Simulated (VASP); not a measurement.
## CoPd: single point with PBEsol

CoPd:

```
Co Pd
1.0
     1.30904    0.75577    4.17622
    -1.30904    0.75577    4.17622
     0.00000   -1.51155    4.17622
Co Pd
1 1
Direct
  0.00000 0.00000 0.00000
  0.50000 0.50000 0.50000
```

```
Program                : VASP 6.6.1
Task                   : single point
Functional             : PBEsol
Potentials or basis    : VASP PAW PBE potentials, release 64 (Co, Pd)
Cutoff                 : 600 eV
k mesh                 : 14 × 14 × 14
Occupations            : fermi-dirac, width 0.1 eV
Spin                   : no spin polarisation
Dipole correction      : no
Further INCAR settings : ALGO = Normal; EDIFF = 1e-06; NBANDS = 16
```

```
Pressure               : 0.7 GPa
Band gap on the k mesh : zero (an odd number of electrons rules out a gap without spin polarisation)
```

Stress tensor (GPa, compression positive):
```
 1.31  0.00  0.00
 0.00  1.31  0.00
 0.00  0.00 -0.63
```

Levels at points of the mesh, in eV from the Fermi level:
| k point | band 5 | band 6 | band 7 | band 8 | band 9 | band 10 | band 11 | band 12 | band 13 | band 14 |
| --- | --- | --- | --- | --- | --- | --- | --- | --- | --- | --- |
| (0.00, 0.00, 0.00) | -2.30 | -2.30 | -1.97 | -0.76 | -0.76 | 0.20 | 0.20 | 0.42 | 7.47 | 17.36 |
| (0.50, 0.00, 0.00) | -2.55 | -2.23 | -1.57 | -0.78 | -0.07 | 0.30 | 2.92 | 3.54 | 8.48 | 10.24 |
| (0.50, 0.50, 0.00) | -2.00 | -0.13 | 0.09 | 0.18 | 0.23 | 0.40 | 0.42 | 2.84 | 6.99 | 10.71 |
| (0.50, 0.50, 0.50) | -3.41 | -1.85 | -1.53 | -1.53 | -1.29 | -1.29 | -0.43 | -0.43 | 14.15 | 16.62 |

It took 8.1 min on 1 thread of Intel Xeon 8259CL (shared host), peak memory 0.33 GiB.

Caveat: the PAW data sets were made with another functional, which shifts forces and pressure a little; the run has no spin polarisation. Spin polarisation is off, so any magnetic state and its effect on volume and gap are missing.
